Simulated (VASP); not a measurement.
# SrTl in VASP: notebook

The runs below take SrTl through single point, with PBEsol.

Program: VASP 6.6.1. These are calculated values, not measurements. Logs are shortened: lines on timing, memory, paths and dates and some standing lists are left out, and cuts for length are marked.

**1. The cell of the first run**

It takes space group Pm-3m (No. 221, cubic). The conventional cell has a = 3.830 Å, b = 3.830 Å, c = 3.830 Å, α = 90.00°, β = 90.00°, γ = 90.00°. Within 4.4 Å of Sr (site symmetry m-3m) lie 8 Tl at 3.32 Å and 6 Sr at 3.83 Å. Tl (site symmetry m-3m) has 8 Sr at 3.32 Å and 6 Tl at 3.83 Å within 4.4 Å.

**2. Single point, PBEsol (strain -0.050 along x and y, -0.050 along z)**

Input file INCAR:

```
  ALGO = Normal
  EDIFF = 1E-7
  ENCUT = 520
  GGA = PS
  ISIF = 2
  ISMEAR = 0
  LASPH = True
  LCHARG = True
  LELF = True
  LREAL = False
  LVHAR = True
  LWAVE = False
  NBANDS = 18
  NELM = 80
  PREC = Accurate
  SIGMA = 0.15
```

Input file KPOINTS:

```
k-points
0
Gamma
  12 12 12
```

Input file POSCAR:

```
SrTl
1.0
    3.8304000000      0.0000000000      0.0000000000
    0.0000000000      3.8304000000      0.0000000000
    0.0000000000      0.0000000000      3.8304000000
Sr Tl
1 1
Direct
    0.0000000000      0.0000000000      0.0000000000
    0.5000000000      0.5000000000      0.5000000000
```

Potentials or basis: VASP PAW PBE potentials, release 64 (Sr_sv, Tl_d).

Command:

```sh
cat potpaw_PBE.64/Sr_sv/POTCAR potpaw_PBE.64/Tl_d/POTCAR > POTCAR
mpirun -np 1 vasp_std > vasp.out
```

OUTCAR:

```text
EDIFF = 1E-7
   ENCUT = 520
   GGA = PS
   ISIF = 2
   ISMEAR = 0
   LASPH = True
   LREAL = False
   NELM = 80
   PREC = Accurate

 ion  position               nearest neighbor table
   1  0.000  0.000  0.000-   2 3.32   2 3.32   2 3.32   2 3.32   2 3.32   2 3.32   2 3.32   2 3.32

   2  0.500  0.500  0.500-   1 3.32   1 3.32   1 3.32   1 3.32   1 3.32   1 3.32   1 3.32   1 3.32

  LATTYP: Found a simple cubic cell.
 ALAT       =     3.8304000000

  Lattice vectors:

 A1 = (   3.8304000000,   0.0000000000,   0.0000000000)
 A2 = (   0.0000000000,   3.8304000000,   0.0000000000)
 A3 = (   0.0000000000,   0.0000000000,   3.8304000000)

Analysis of symmetry for initial positions (statically):
=====================================================================
 Subroutine PRICEL returns:
 Original cell was already a primitive cell.

 Routine SETGRP: Setting up the symmetry group for a
 simple cubic supercell.

 Subroutine GETGRP returns: Found 48 space group operations
 (whereof 48 operations were pure point group operations)
 out of a pool of 48 trial point group operations.

The static configuration has the point symmetry O_h .

Analysis of symmetry for dynamics (positions and initial velocities):
=====================================================================
 Subroutine PRICEL returns:
 Original cell was already a primitive cell.

 Routine SETGRP: Setting up the symmetry group for a
 simple cubic supercell.

 Subroutine GETGRP returns: Found 48 space group operations
 (whereof 48 operations were pure point group operations)
 out of a pool of 48 trial point group operations.

The dynamic configuration has the point symmetry O_h .

 Subroutine INISYM returns: Found 48 space group operations
 (whereof 48 operations are pure point group operations),
 and found     1 'primitive' translations

----------------------------------------------------------------------------------------

                                     Primitive cell

  volume of cell :      56.1995

  direct lattice vectors                    reciprocal lattice vectors
     3.830400000  0.000000000  0.000000000     0.261069340  0.000000000  0.000000000
     0.000000000  3.830400000  0.000000000     0.000000000  0.261069340  0.000000000
     0.000000000  0.000000000  3.830400000     0.000000000  0.000000000  0.261069340

  length of vectors
     3.830400000  3.830400000  3.830400000     0.261069340  0.261069340  0.261069340

  position of ions in fractional coordinates (direct lattice)
     0.000000000  0.000000000  0.000000000
     0.500000000  0.500000000  0.500000000

  ion indices of the primitive-cell ions
   primitive index   ion index
                 1           1
                 2           2

----------------------------------------------------------------------------------------

 KPOINTS: k-points

Automatic generation of k-mesh.
 Grid dimensions read from file:
 generate k-points for:   12   12   12

 Generating k-lattice:

  Cartesian coordinates                     Fractional coordinates (reciprocal lattice)
     0.021755778  0.000000000  0.000000000     0.083333333  0.000000000  0.000000000
     0.000000000  0.021755778  0.000000000     0.000000000  0.083333333  0.000000000
     0.000000000  0.000000000  0.021755778     0.000000000  0.000000000  0.083333333

  Length of vectors
     0.021755778  0.021755778  0.021755778

  Shift w.r.t. Gamma in fractional coordinates (k-lattice)
     0.000000000  0.000000000  0.000000000

 Subroutine IBZKPT returns following result:
 ===========================================

 Found     84 irreducible k-points:

 Following reciprocal coordinates:
            Coordinates               Weight
  0.000000  0.000000  0.000000      1.000000
  0.083333  0.000000  0.000000      6.000000
  0.166667  0.000000  0.000000      6.000000
  0.250000  0.000000  0.000000      6.000000
  0.333333  0.000000  0.000000      6.000000
  0.416667  0.000000  0.000000      6.000000
[... 16 lines left out ...]
  0.333333  0.333333  0.000000     12.000000
  0.416667  0.333333  0.000000     24.000000
 [... further k-points ...]
   k-points           NKPTS =     84   k-points in BZ     NKDIM =     84   number of bands    NBANDS=     18
   number of dos      NEDOS =    301   number of ions     NIONS =      2
   total plane-waves  NPLWV =  21952
   dimension x,y,z NGX =    28 NGY =   28 NGZ =   28
   dimension x,y,z NGXF=    56 NGYF=   56 NGZF=   56
   ions per type =               1   1
   NGX,Y,Z   is equivalent  to a cutoff of  12.15, 12.15, 12.15 a.u.
   NGXF,Y,Z  is equivalent  to a cutoff of  24.30, 24.30, 24.30 a.u.
 SYSTEM =  unknown system
   PREC   = accura    normal or accurate (medium, high low for compatibility)
   ISTART =      0    job   : 0-new  1-cont  2-samecut
   ICHARG =      2    charge: 1-file 2-atom 10-const
   ISPIN  =      1    spin polarized calculation?
   LNONCOLLINEAR =      F non collinear calculations
   LSORBIT =      F    spin-orbit coupling
   LASPH  =      T    aspherical Exc in radial PAW
   ENCUT  =  520.0 eV  38.22 Ry    6.18 a.u.   7.12  7.12  7.12*2*pi/ulx,y,z
   NELM   =     80;   NELMIN=  2; NELMDL= -5     # of ELM steps
   EDIFF  = 0.1E-06   stopping-criterion for ELM
   LREAL  =      F    real-space projection
   EDIFFG = 0.1E-05   stopping-criterion for IOM
   NSW    =      0    number of steps for IOM
   IBRION =     -1    ionic relax: 0-MD 1-quasi-New 2-CG
   NFREE  =      0    steps in history (QN), initial steepest desc. (CG)
   ISIF   =      2    stress and relaxation
   ISYM   =      2    0-nonsym 1-usesym 2-fastsym
   POTIM  = 0.5000    time-step for ionic-motion
   TEBEG  =    0.0;   TEEND  =   0.0 temperature during run
   PSTRESS=    0.0 pullay stress
   NELECT =      23.0000    total number of electrons
   NUPDOWN=      -1.0000    fix difference up-down
   EMIN   =  10.00;   EMAX   =-10.00  energy-range for DOS
   EFERMI =   0.00;   METHOD = LEGACY
   ISMEAR =     0;   SIGMA  =   0.15  broadening in eV -4-tet -1-fermi 0-gaus
   EFERMI_NEDOS =   21; number of points for ismear=-14 and -15
   IALGO  =     38    algorithm
   IMIX   =      4    mixing-type and parameters
     AMIX     =   0.40;   BMIX     =  1.00
     AMIX_MAG =   1.60;   BMIX_MAG =  1.00
  volume/ion in A,a.u.               =      28.10       189.63
  Fermi-wavevector in a.u.,A,eV,Ry     =   1.215458  2.296883 20.100408  1.477338
  Thomas-Fermi vector in A             =   2.350844
   LORBIT       =      0    0 simple, 1 ext, 2 COOP (PROOUT), +10 PAW based schemes
   GGA     = PS    functional components
   LHFCALC =     F    Hartree Fock is set to
   AEXX    =    0.0000 exact exchange contribution
   IVDW    =     0    specifies the selected vdW correction
   LEPSILON=     F    determine dielectric tensor
   LRPA    =     F    only Hartree local field effects (RPA)
 non-spin polarized calculation
 Gauss-broadening in eV      SIGMA  =   0.15
  energy-cutoff  :      520.00
  volume of cell :       56.20
 maximum number of plane-waves:      1532
   NGX = 15   NGY = 15   NGZ = 15

 number of electron      22.9999989 magnetization

 Free energy of the ion-electron system (eV)
  ---------------------------------------------------
  ext. energy  EPLUGINS =         0.00000000
  ---------------------------------------------------
  free energy    TOTEN  =        -5.26878254 eV

  energy without entropy =       -5.25603264  energy(sigma->0) =       -5.26240759

 E-fermi :   5.4572     XC(G=0): -10.1381

 val. band max:        5.4327065504   @ k =   0.3333   0.2500   0.0833
 cond. band min:       5.4581215606   @ k =   0.3333   0.2500   0.0000
 fundamental gap:      0.0254150102
 Fermi energy:         5.4572440210

 k-point     1 :       0.0000    0.0000    0.0000
  band No.  band energies     occupation
      1     -29.9553      2.00000
      2     -11.9295      2.00000
      3     -11.9295      2.00000
      4     -11.9295      2.00000
      5      -6.1990      2.00000
      6      -6.1990      2.00000
[... 10 lines left out ...]
     17      11.0903      0.00000
     18      11.0903      0.00000

 k-point     2 :       0.0833    0.0000    0.0000
  band No.  band energies     occupation
      1     -29.9538      2.00000
      2     -11.9591      2.00000
      3     -11.9283      2.00000
      4     -11.9283      2.00000
      5      -6.1969      2.00000
      6      -6.1819      2.00000
[... 10 lines left out ...]
     17      11.3253      0.00000
     18      11.3253      0.00000

 k-point     3 :       0.1667    0.0000    0.0000
  band No.  band energies     occupation
      1     -29.9495      2.00000
      2     -12.0385      2.00000
      3     -11.9251      2.00000
      4     -11.9251      2.00000
      5      -6.1912      2.00000
      6      -6.1352      2.00000
[... 10 lines left out ...]
     17      11.8827      0.00000
     18      11.8827      0.00000

 k-point     4 :       0.2500    0.0000    0.0000
  band No.  band energies     occupation
      1     -29.9436      2.00000
      2     -12.1439      2.00000
      3     -11.9207      2.00000
      4     -11.9207      2.00000
      5      -6.1833      2.00000
      6      -6.0716      2.00000
[... 10 lines left out ...]
     17      12.6040      0.00000
     18      12.6040      0.00000

 k-point     5 :       0.3333    0.0000    0.0000
  band No.  band energies     occupation
      1     -29.9377      2.00000
      2     -12.2459      2.00000
      3     -11.9163      2.00000
      4     -11.9163      2.00000
      5      -6.1754      2.00000
      6      -6.0081      2.00000
[... 10 lines left out ...]
     17      13.4404      0.00000
     18      13.4506      0.00000

 k-point     6 :       0.4167    0.0000    0.0000
  band No.  band energies     occupation
      1     -29.9334      2.00000
      2     -12.3185      2.00000
      3     -11.9131      2.00000
      4     -11.9131      2.00000
      5      -6.1695      2.00000
      6      -6.0104      2.00000
[... 10 lines left out ...]
     17      13.0415      0.00000
     18      13.7744      0.00000

 k-point     7 :       0.5000    0.0000    0.0000
  band No.  band energies     occupation
      1     -29.9318      2.00000
      2     -12.3447      2.00000
      3     -11.9119      2.00000
      4     -11.9119      2.00000
      5      -6.1674      2.00000
      6      -6.0115      2.00000
[... 10 lines left out ...]
     17      12.9010      0.00000
     18      13.0419      0.00000

 k-point     8 :       0.0833    0.0833    0.0000
  band No.  band energies     occupation
      1     -29.9522      2.00000
      2     -11.9633      2.00000
      3     -11.9516      2.00000
      4     -11.9270      2.00000
      5      -6.1875      2.00000
      6      -6.1723      2.00000
[... 10 lines left out ...]
     17      11.0915      0.00000
     18      11.6555      0.00000
[... 229 lines left out ...]
     17      10.7930      0.00000
     18      13.4878      0.00000

 k-point    20 :       0.3333    0.2500    0.0000
  band No.  band energies     occupation
      1     -29.9268      2.00000
      2     -12.2068      2.00000
      3     -12.0926      2.00000
      4     -11.8942      2.00000
      5      -6.1150      2.00000
      6      -6.0787      2.00000
[... 10 lines left out ...]
     17      11.1095      0.00000
     18      13.5108      0.00000

 k-point    21 :       0.4167    0.2500    0.0000
  band No.  band energies     occupation
      1     -29.9226      2.00000
      2     -12.2701      2.00000
      3     -12.0834      2.00000
      4     -11.8877      2.00000
      5      -6.1097      2.00000
      6      -6.0950      2.00000
[... 10 lines left out ...]
     17      11.5716      0.00000
     18      13.0732      0.00000

 k-point    22 :       0.5000    0.2500    0.0000
  band No.  band energies     occupation
      1     -29.9211      2.00000
      2     -12.2933      2.00000
      3     -12.0798      2.00000
      4     -11.8853      2.00000
      5      -6.1074      2.00000
      6      -6.1015      2.00000
[... 10 lines left out ...]
     17      11.8173      0.00000
     18      12.8547      0.00000

 k-point    23 :       0.3333    0.3333    0.0000
  band No.  band energies     occupation
      1     -29.9213      2.00000
      2     -12.1984      2.00000
      3     -12.1665      2.00000
      4     -11.8831      2.00000
      5      -6.1143      2.00000
      6      -6.0979      2.00000
[... 10 lines left out ...]
     17      11.2440      0.00000
     18      13.0263      0.00000

 k-point    24 :       0.4167    0.3333    0.0000
  band No.  band energies     occupation
      1     -29.9172      2.00000
      2     -12.2457      2.00000
      3     -12.1658      2.00000
      4     -11.8749      2.00000
      5      -6.1356      2.00000
      6      -6.0935      2.00000
[... 10 lines left out ...]
     17      11.6523      0.00000
     18      12.5469      0.00000

 [... further k-points ...]

------------------------ aborting loop because EDIFF is reached ----------------------------------------

  FORCE on cell =-STRESS in cart. coord.  units (eV):
  Direction    XX          YY          ZZ          XY          YZ          ZX
  --------------------------------------------------------------------------------------
  -------------------------------------------------------------------------------------
  Total        2.1520542      2.1520542      2.1520542      0.0000000      0.0000000     -0.0000000
  in kB       61.3523770     61.3523770     61.3523770      0.0000000      0.0000000     -0.0000000
  external PRESSURE =      61.3523770 kB  Pullay stress =       0.0000000 kB

 VOLUME and BASIS-vectors are now :
 -----------------------------------------------------------------------------
  energy-cutoff  :      520.00
  volume of cell :       56.20
      direct lattice vectors                 reciprocal lattice vectors
     3.830400000  0.000000000  0.000000000     0.261069340  0.000000000  0.000000000
     0.000000000  3.830400000  0.000000000     0.000000000  0.261069340  0.000000000
     0.000000000  0.000000000  3.830400000     0.000000000  0.000000000  0.261069340

 POSITION                                       TOTAL-FORCE (eV/Angst)
 -----------------------------------------------------------------------------------
      0.00000      0.00000      0.00000         0.000000      0.000000      0.000000
      1.91520      1.91520      1.91520         0.000000      0.000000      0.000000
 -----------------------------------------------------------------------------------
    total drift:                                0.000000      0.000000      0.000000

  FREE ENERGIE OF THE ION-ELECTRON SYSTEM (eV)
  ---------------------------------------------------
  free  energy   TOTEN  =        -5.2687825434 eV

  energy  without entropy=       -5.2560326361  energy(sigma->0) =       -5.26240759
```

Run time: 28 s. Hardware: 1 thread of Intel Xeon 6975P-C (Granite Rapids), shared host; peak memory 0.22 GiB.

Results:

```
Free energy : -5.2688 eV
Pressure    : 6.1 GPa
```

Levels at points of the mesh, in eV from the Fermi level:
```
           k point  band 10  band 11  band 12  band 13  band 14  band 15
(0.00, 0.00, 0.00)    -8.51     1.15     1.15     3.35     3.35     3.35
(0.50, 0.00, 0.00)    -6.51    -3.35     1.45     1.63     1.63     5.54
(0.50, 0.50, 0.00)    -6.22    -0.81    -0.81     1.11     4.05     4.05
(0.50, 0.50, 0.50)    -4.52    -1.88    -1.88    -1.88     5.22     5.22
```

Caveat: the cell differs from its parent crystal (strain -0.050 along x and y, -0.050 along z); the PAW data sets were made with another functional, which shifts forces and pressure a little; spin-orbit coupling is left out, which moves the levels of the heavy elements.

(Part 1 of 2 ends here.)
